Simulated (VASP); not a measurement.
Energy against volume of Al (fcc). Calculation: PBE GGA, VASP's PBE PAW potentials (set 64) (plane waves; VASP 6.6.1).

```tsv
V (Å³/atom)	E (eV/atom)
15.447	-3.72838
15.940	-3.74142
16.433	-3.74566
16.926	-3.74246
17.419	-3.73334
```

Task: Fit a third-order Birch-Murnaghan equation of state.

Result: 
volume per atom: 16.45 Å³/atom
bulk modulus: 785 kbar
pressure derivative of the bulk modulus: 5.50
lattice constant a: 4.037 Å

Measured: bulk modulus 80.8 GPa at 0 K (computed value off by -2.8 %), as given by H. Levämäki et al., Physical Review B (2014), arXiv:1402.3671 [corrected for temperature and zero-point phonon effects]; a 4.018 Å at 0 K (computed value off by +0.5 %), as given by Daniel Mejia-Rodriguez et al., Physical Review B (2018), arXiv:1807.09216 [static lattice: zero-point anharmonic expansion removed].

The compound is Al in the fcc structure. It was relaxed first. The k-mesh was 15×15×15, with 0.1 eV smearing. Five points over so narrow a range fix the pressure derivative only loosely: small k-mesh errors in the energies shift it far more than the volume, so it is a property of this fit rather than a converged value for Al.
